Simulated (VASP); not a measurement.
# MgNiH (P2/m) in VASP: notebook

Runs on MgNiH. Level: PBEsol. Tasks: single point.

All numbers are computed with VASP 6.6.1; they aren't measurements. Logs are shortened: lines on timing, memory, paths and dates and some standing lists are left out, and cuts for length are marked.

## Step 1: The cell of the first run

It takes space group P2/m (No. 10, monoclinic). The conventional cell has a = 3.067 Å, b = 3.067 Å, c = 3.214 Å, α = 90.00°, β = 90.57°, γ = 90.00°. Within 2.9 Å of Mg (site symmetry 2/m) lie 4 H at 2.17 Å and 8 Ni at 2.69 to 2.71 Å. Within 2.1 Å of Ni (site symmetry 2/m) lie 2 H at 1.61 Å. Within 2.2 Å of H (site symmetry 2/m) lie 2 Ni at 1.61 Å and 4 Mg at 2.17 Å.

## Step 2: Single point, PBEsol (shear of c along a, cell held: +1.0 %)

INCAR reads:

```
ALGO = Normal
EDIFF = 1E-6
ENCUT = 520
GGA = PS
ISIF = 2
ISMEAR = 0
LASPH = True
LCHARG = True
LELF = True
LREAL = False
LVHAR = True
LWAVE = False
NBANDS = 14
NELM = 80
PREC = Accurate
SIGMA = 0.1
```

KPOINTS reads:

```
k-points
0
Gamma
  14 14 14
```

POSCAR reads:

```
MgNiH
1.0
    3.0667272411      0.0000000000      0.0000000000
    0.0000000000      3.0667272411      0.0000000000
    0.0321404778      0.0000000000      3.2140477833
Mg Ni H
1 1 1
Direct
    0.0000000000      0.0000000000      0.0000000000
    0.5000000000      0.5000000000      0.5000000000
    0.5000000000      0.5000000000      0.0000000000
```

Potentials or basis: VASP PAW PBE potentials, release 64 (Mg, Ni, H).

Command:

```bash
cat potpaw_PBE.64/Mg/POTCAR potpaw_PBE.64/Ni/POTCAR potpaw_PBE.64/H/POTCAR > POTCAR
mpirun -np 1 vasp_std > vasp.out
```

OUTCAR:

```text
EDIFF = 1E-6
   ENCUT = 520
   GGA = PS
   ISIF = 2
   ISMEAR = 0
   LASPH = True
   LREAL = False
   NELM = 80
   PREC = Accurate

 ion  position               nearest neighbor table
   1  0.000  0.000  0.000-   3 2.17   3 2.17   3 2.17   3 2.17   2 2.69   2 2.69   2 2.69   2 2.69
                             2 2.71   2 2.71   2 2.71   2 2.71
   2  0.500  0.500  0.500-   3 1.61   3 1.61   1 2.69   1 2.69   1 2.69   1 2.69   1 2.71   1 2.71
                             1 2.71   1 2.71
   3  0.500  0.500  0.000-   2 1.61   2 1.61   1 2.17   1 2.17   1 2.17   1 2.17

  LATTYP: Found a simple monoclinic cell.
 ALAT       =     3.0667272411
 B/A-ratio  =     1.0000000000
 C/A-ratio  =     1.0480907590
 COS(beta)  =    -0.0099995000

  Lattice vectors:

 A1 = (   3.0667272411,   0.0000000000,   0.0000000000)
 A2 = (   0.0000000000,  -3.0667272411,   0.0000000000)
 A3 = (  -0.0321404778,   0.0000000000,  -3.2140477833)

Analysis of symmetry for initial positions (statically):
=====================================================================
 Subroutine PRICEL returns:
 Original cell was already a primitive cell.

 Routine SETGRP: Setting up the symmetry group for a
 simple monoclinic supercell.

 Subroutine GETGRP returns: Found  4 space group operations
 (whereof  4 operations were pure point group operations)
 out of a pool of  4 trial point group operations.

The static configuration has the point symmetry C_2h.

Analysis of symmetry for dynamics (positions and initial velocities):
=====================================================================
 Subroutine PRICEL returns:
 Original cell was already a primitive cell.

 Routine SETGRP: Setting up the symmetry group for a
 simple monoclinic supercell.

 Subroutine GETGRP returns: Found  4 space group operations
 (whereof  4 operations were pure point group operations)
 out of a pool of  4 trial point group operations.

The dynamic configuration has the point symmetry C_2h.

 Subroutine INISYM returns: Found  4 space group operations
 (whereof  4 operations are pure point group operations),
 and found     1 'primitive' translations

----------------------------------------------------------------------------------------

                                     Primitive cell

  volume of cell :      30.2275

  direct lattice vectors                    reciprocal lattice vectors
     3.066727241  0.000000000  0.000000000     0.326080516  0.000000000 -0.003260805
     0.000000000  3.066727241  0.000000000     0.000000000  0.326080516  0.000000000
     0.032140478  0.000000000  3.214047783     0.000000000  0.000000000  0.311134142

  length of vectors
     3.066727241  3.066727241  3.214208482     0.326096819  0.326080516  0.311134142

  position of ions in fractional coordinates (direct lattice)
     0.000000000  0.000000000  0.000000000
     0.500000000  0.500000000  0.500000000
     0.500000000  0.500000000  0.000000000

  ion indices of the primitive-cell ions
   primitive index   ion index
                 1           1
                 2           2
                 3           3

----------------------------------------------------------------------------------------

 KPOINTS: k-points

Automatic generation of k-mesh.
 Grid dimensions read from file:
 generate k-points for:   14   14   14

 Generating k-lattice:

  Cartesian coordinates                     Fractional coordinates (reciprocal lattice)
     0.023291465  0.000000000 -0.000232915     0.071428571  0.000000000 -0.000000000
     0.000000000  0.023291465  0.000000000     0.000000000  0.071428571  0.000000000
     0.000000000  0.000000000  0.022223867     0.000000000  0.000000000  0.071428571

  Length of vectors
     0.023292630  0.023291465  0.022223867

  Shift w.r.t. Gamma in fractional coordinates (k-lattice)
     0.000000000  0.000000000  0.000000000

 Subroutine IBZKPT returns following result:
 ===========================================

 Found    800 irreducible k-points:

 Following reciprocal coordinates:
            Coordinates               Weight
  0.000000  0.000000  0.000000      1.000000
  0.071429  0.000000  0.000000      2.000000
  0.142857  0.000000  0.000000      2.000000
  0.214286  0.000000  0.000000      2.000000
  0.285714  0.000000  0.000000      2.000000
  0.357143  0.000000  0.000000      2.000000
[... 16 lines left out ...]
  0.428571  0.142857  0.000000      4.000000
  0.500000  0.142857  0.000000      2.000000
 [... further k-points ...]
   k-points           NKPTS =    800   k-points in BZ     NKDIM =    800   number of bands    NBANDS=     14
   number of dos      NEDOS =    301   number of ions     NIONS =      3
   total plane-waves  NPLWV =  13824
   dimension x,y,z NGX =    24 NGY =   24 NGZ =   24
   dimension x,y,z NGXF=    48 NGYF=   48 NGZF=   48
   ions per type =               1   1   1
   NGX,Y,Z   is equivalent  to a cutoff of  13.01, 13.01, 12.41 a.u.
   NGXF,Y,Z  is equivalent  to a cutoff of  26.02, 26.02, 24.83 a.u.
 SYSTEM =  unknown system
   PREC   = accura    normal or accurate (medium, high low for compatibility)
   ISTART =      0    job   : 0-new  1-cont  2-samecut
   ICHARG =      2    charge: 1-file 2-atom 10-const
   ISPIN  =      1    spin polarized calculation?
   LNONCOLLINEAR =      F non collinear calculations
   LSORBIT =      F    spin-orbit coupling
   LASPH  =      T    aspherical Exc in radial PAW
   ENCUT  =  520.0 eV  38.22 Ry    6.18 a.u.   5.70  5.70  5.98*2*pi/ulx,y,z
   NELM   =     80;   NELMIN=  2; NELMDL= -5     # of ELM steps
   EDIFF  = 0.1E-05   stopping-criterion for ELM
   LREAL  =      F    real-space projection
   EDIFFG = 0.1E-04   stopping-criterion for IOM
   NSW    =      0    number of steps for IOM
   IBRION =     -1    ionic relax: 0-MD 1-quasi-New 2-CG
   NFREE  =      0    steps in history (QN), initial steepest desc. (CG)
   ISIF   =      2    stress and relaxation
   ISYM   =      2    0-nonsym 1-usesym 2-fastsym
   POTIM  = 0.5000    time-step for ionic-motion
   TEBEG  =    0.0;   TEEND  =   0.0 temperature during run
   PSTRESS=    0.0 pullay stress
   NELECT =      13.0000    total number of electrons
   NUPDOWN=      -1.0000    fix difference up-down
   EMIN   =  10.00;   EMAX   =-10.00  energy-range for DOS
   EFERMI =   0.00;   METHOD = LEGACY
   ISMEAR =     0;   SIGMA  =   0.10  broadening in eV -4-tet -1-fermi 0-gaus
   EFERMI_NEDOS =   21; number of points for ismear=-14 and -15
   IALGO  =     38    algorithm
   IMIX   =      4    mixing-type and parameters
     AMIX     =   0.40;   BMIX     =  1.00
     AMIX_MAG =   1.60;   BMIX_MAG =  1.00
  volume/ion in A,a.u.               =      10.08        68.00
  Fermi-wavevector in a.u.,A,eV,Ry     =   1.235725  2.335181 20.776309  1.527016
  Thomas-Fermi vector in A             =   2.370362
   LORBIT       =      0    0 simple, 1 ext, 2 COOP (PROOUT), +10 PAW based schemes
   GGA     = PS    functional components
   LHFCALC =     F    Hartree Fock is set to
   AEXX    =    0.0000 exact exchange contribution
   IVDW    =     0    specifies the selected vdW correction
   LEPSILON=     F    determine dielectric tensor
   LRPA    =     F    only Hartree local field effects (RPA)
 non-spin polarized calculation
 Gauss-broadening in eV      SIGMA  =   0.10
  energy-cutoff  :      520.00
  volume of cell :       30.23
 maximum number of plane-waves:       836
   NGX = 11   NGY = 11   NGZ = 11

 number of electron      13.0000011 magnetization

 Free energy of the ion-electron system (eV)
  ---------------------------------------------------
  ext. energy  EPLUGINS =         0.00000000
  ---------------------------------------------------
  free energy    TOTEN  =       -11.80369202 eV

  energy without entropy =      -11.79995812  energy(sigma->0) =      -11.80182507

 E-fermi :   5.7428     XC(G=0): -11.1042

 val. band max:        5.7232356654   @ k =   0.1429   0.0000   0.2857
 cond. band min:       5.7467181921   @ k =  -0.3571   0.3571   0.4286
 fundamental gap:      0.0234825267
 Fermi energy:         5.7427807695

 k-point     1 :       0.0000    0.0000    0.0000
  band No.  band energies     occupation
      1      -4.5663      2.00000
      2       1.7314      2.00000
      3       3.4970      2.00000
      4       4.2994      2.00000
      5       4.2997      2.00000
      6       4.7111      2.00000
      7      10.7692      0.00000
      8      11.1244      0.00000
      9      12.1431      0.00000
     10      12.1450      0.00000
     11      14.0617      0.00000
     12      17.2074      0.00000
     13      23.2569      0.00000
     14      25.5491      0.00000

 k-point     2 :       0.0714    0.0000    0.0000
  band No.  band energies     occupation
      1      -4.5005      2.00000
      2       1.7482      2.00000
      3       3.5054      2.00000
      4       4.2721      2.00000
      5       4.3025      2.00000
      6       4.6884      2.00000
      7      10.4467      0.00000
      8      10.8640      0.00000
      9      11.9813      0.00000
     10      12.2289      0.00000
     11      14.8385      0.00000
     12      17.4491      0.00000
     13      22.5537      0.00000
     14      24.1730      0.00000

 k-point     3 :       0.1429    0.0000    0.0000
  band No.  band energies     occupation
      1      -4.3072      2.00000
      2       1.7936      2.00000
      3       3.5226      2.00000
      4       4.1976      2.00000
      5       4.3105      2.00000
      6       4.6262      2.00000
      7       9.0653      0.00000
      8      11.1389      0.00000
      9      12.0276      0.00000
     10      12.4790      0.00000
     11      15.8342      0.00000
     12      18.1463      0.00000
     13      21.5248      0.00000
     14      22.5103      0.00000

 k-point     4 :       0.2143    0.0000    0.0000
  band No.  band energies     occupation
      1      -4.0007      2.00000
      2       1.8525      2.00000
      3       3.5233      2.00000
      4       4.0954      2.00000
      5       4.3221      2.00000
      6       4.5395      2.00000
      7       7.6899      0.00000
      8      11.5693      0.00000
      9      12.2215      0.00000
     10      12.8728      0.00000
     11      16.4648      0.00000
     12      18.3132      0.00000
     13      20.9172      0.00000
     14      21.7781      0.00000

 k-point     5 :       0.2857    0.0000    0.0000
  band No.  band energies     occupation
      1      -3.6108      2.00000
      2       1.8976      2.00000
      3       3.4632      2.00000
      4       3.9883      2.00000
      5       4.3350      2.00000
      6       4.4475      2.00000
      7       6.5456      0.00000
      8      12.1167      0.00000
      9      12.5316      0.00000
     10      13.3770      0.00000
     11      16.7211      0.00000
[... 276 lines left out ...]
 k-point    22 :       0.3571    0.1429    0.0000
  band No.  band energies     occupation
      1      -2.9846      2.00000
      2       2.0010      2.00000
      3       3.4513      2.00000
      4       3.9118      2.00000
      5       4.2520      2.00000
      6       4.2907      2.00000
      7       5.9024      0.02397
      8      10.5549      0.00000
      9      13.1412      0.00000
     10      14.3839      0.00000
     11      15.5161      0.00000
     12      18.5181      0.00000
     13      19.0687      0.00000
     14      20.0133      0.00000

 k-point    23 :       0.4286    0.1429    0.0000
  band No.  band energies     occupation
      1      -2.6585      2.00000
      2       1.9737      2.00000
      3       3.2763      2.00000
      4       3.8518      2.00000
      5       4.2608      2.00000
      6       4.2941      2.00000
      7       5.4176      2.00000
      8      11.0319      0.00000
      9      13.6990      0.00000
     10      13.8735      0.00000
     11      15.8911      0.00000
     12      17.5820      0.00000
     13      17.9635      0.00000
     14      20.5262      0.00000

 k-point    24 :       0.5000    0.1429    0.0000
  band No.  band energies     occupation
      1      -2.5280      2.00000
      2       1.9459      2.00000
      3       3.1981      2.00000
      4       3.8307      2.00000
      5       4.2640      2.00000
      6       4.3013      2.00000
      7       5.2683      2.00000
      8      11.2716      0.00000
      9      13.5021      0.00000
     10      14.0242      0.00000
     11      16.3664      0.00000
     12      17.2281      0.00000
     13      17.2551      0.00000
     14      20.7952      0.00000

 [... further k-points ...]

------------------------ aborting loop because EDIFF is reached ----------------------------------------

  FORCE on cell =-STRESS in cart. coord.  units (eV):
  Direction    XX          YY          ZZ          XY          YZ          ZX
  --------------------------------------------------------------------------------------
  -------------------------------------------------------------------------------------
  Total       -0.0128743     -0.0113276      0.0188124      0.0000000      0.0000000     -0.1328107
  in kB       -0.6823889     -0.6004075      0.9971309      0.0000000      0.0000000     -7.0394845
  external PRESSURE =      -0.0952218 kB  Pullay stress =       0.0000000 kB

 VOLUME and BASIS-vectors are now :
 -----------------------------------------------------------------------------
  energy-cutoff  :      520.00
  volume of cell :       30.23
      direct lattice vectors                 reciprocal lattice vectors
     3.066727241  0.000000000  0.000000000     0.326080516  0.000000000 -0.003260805
     0.000000000  3.066727241  0.000000000     0.000000000  0.326080516  0.000000000
     0.032140478  0.000000000  3.214047783     0.000000000  0.000000000  0.311134142

 POSITION                                       TOTAL-FORCE (eV/Angst)
 -----------------------------------------------------------------------------------
      0.00000      0.00000      0.00000         0.000000      0.000000      0.000000
      1.54943      1.53336      1.60702        -0.000000      0.000000      0.000000
      1.53336      1.53336      0.00000         0.000000      0.000000      0.000000
 -----------------------------------------------------------------------------------
    total drift:                                0.000000     -0.000000     -0.000000

  FREE ENERGIE OF THE ION-ELECTRON SYSTEM (eV)
  ---------------------------------------------------
  free  energy   TOTEN  =       -11.8036920192 eV

  energy  without entropy=      -11.7999581189  energy(sigma->0) =      -11.80182507
```

Wall time 6.2 min (1 thread of Intel Xeon Platinum 8375C at 2.90GHz (Ice Lake), shared host); peak memory 0.49 GiB.

What came out:

```
Free energy            : -11.8037 eV
Pressure               : 0.0 GPa
Band gap on the k mesh : zero (an odd number of electrons rules out a gap without spin polarisation)
```

Caveat: the cell differs from its parent crystal (shear of c along a, cell held: +1.0 %); the PAW data sets were made with another functional, which shifts forces and pressure a little. Spin polarisation is off, so any magnetic state and its effect on volume and gap are missing.

(Part 1 of 2 ends here.)

The gap in the log of VASP goes by the Fermi energy; the results here count the filled bands.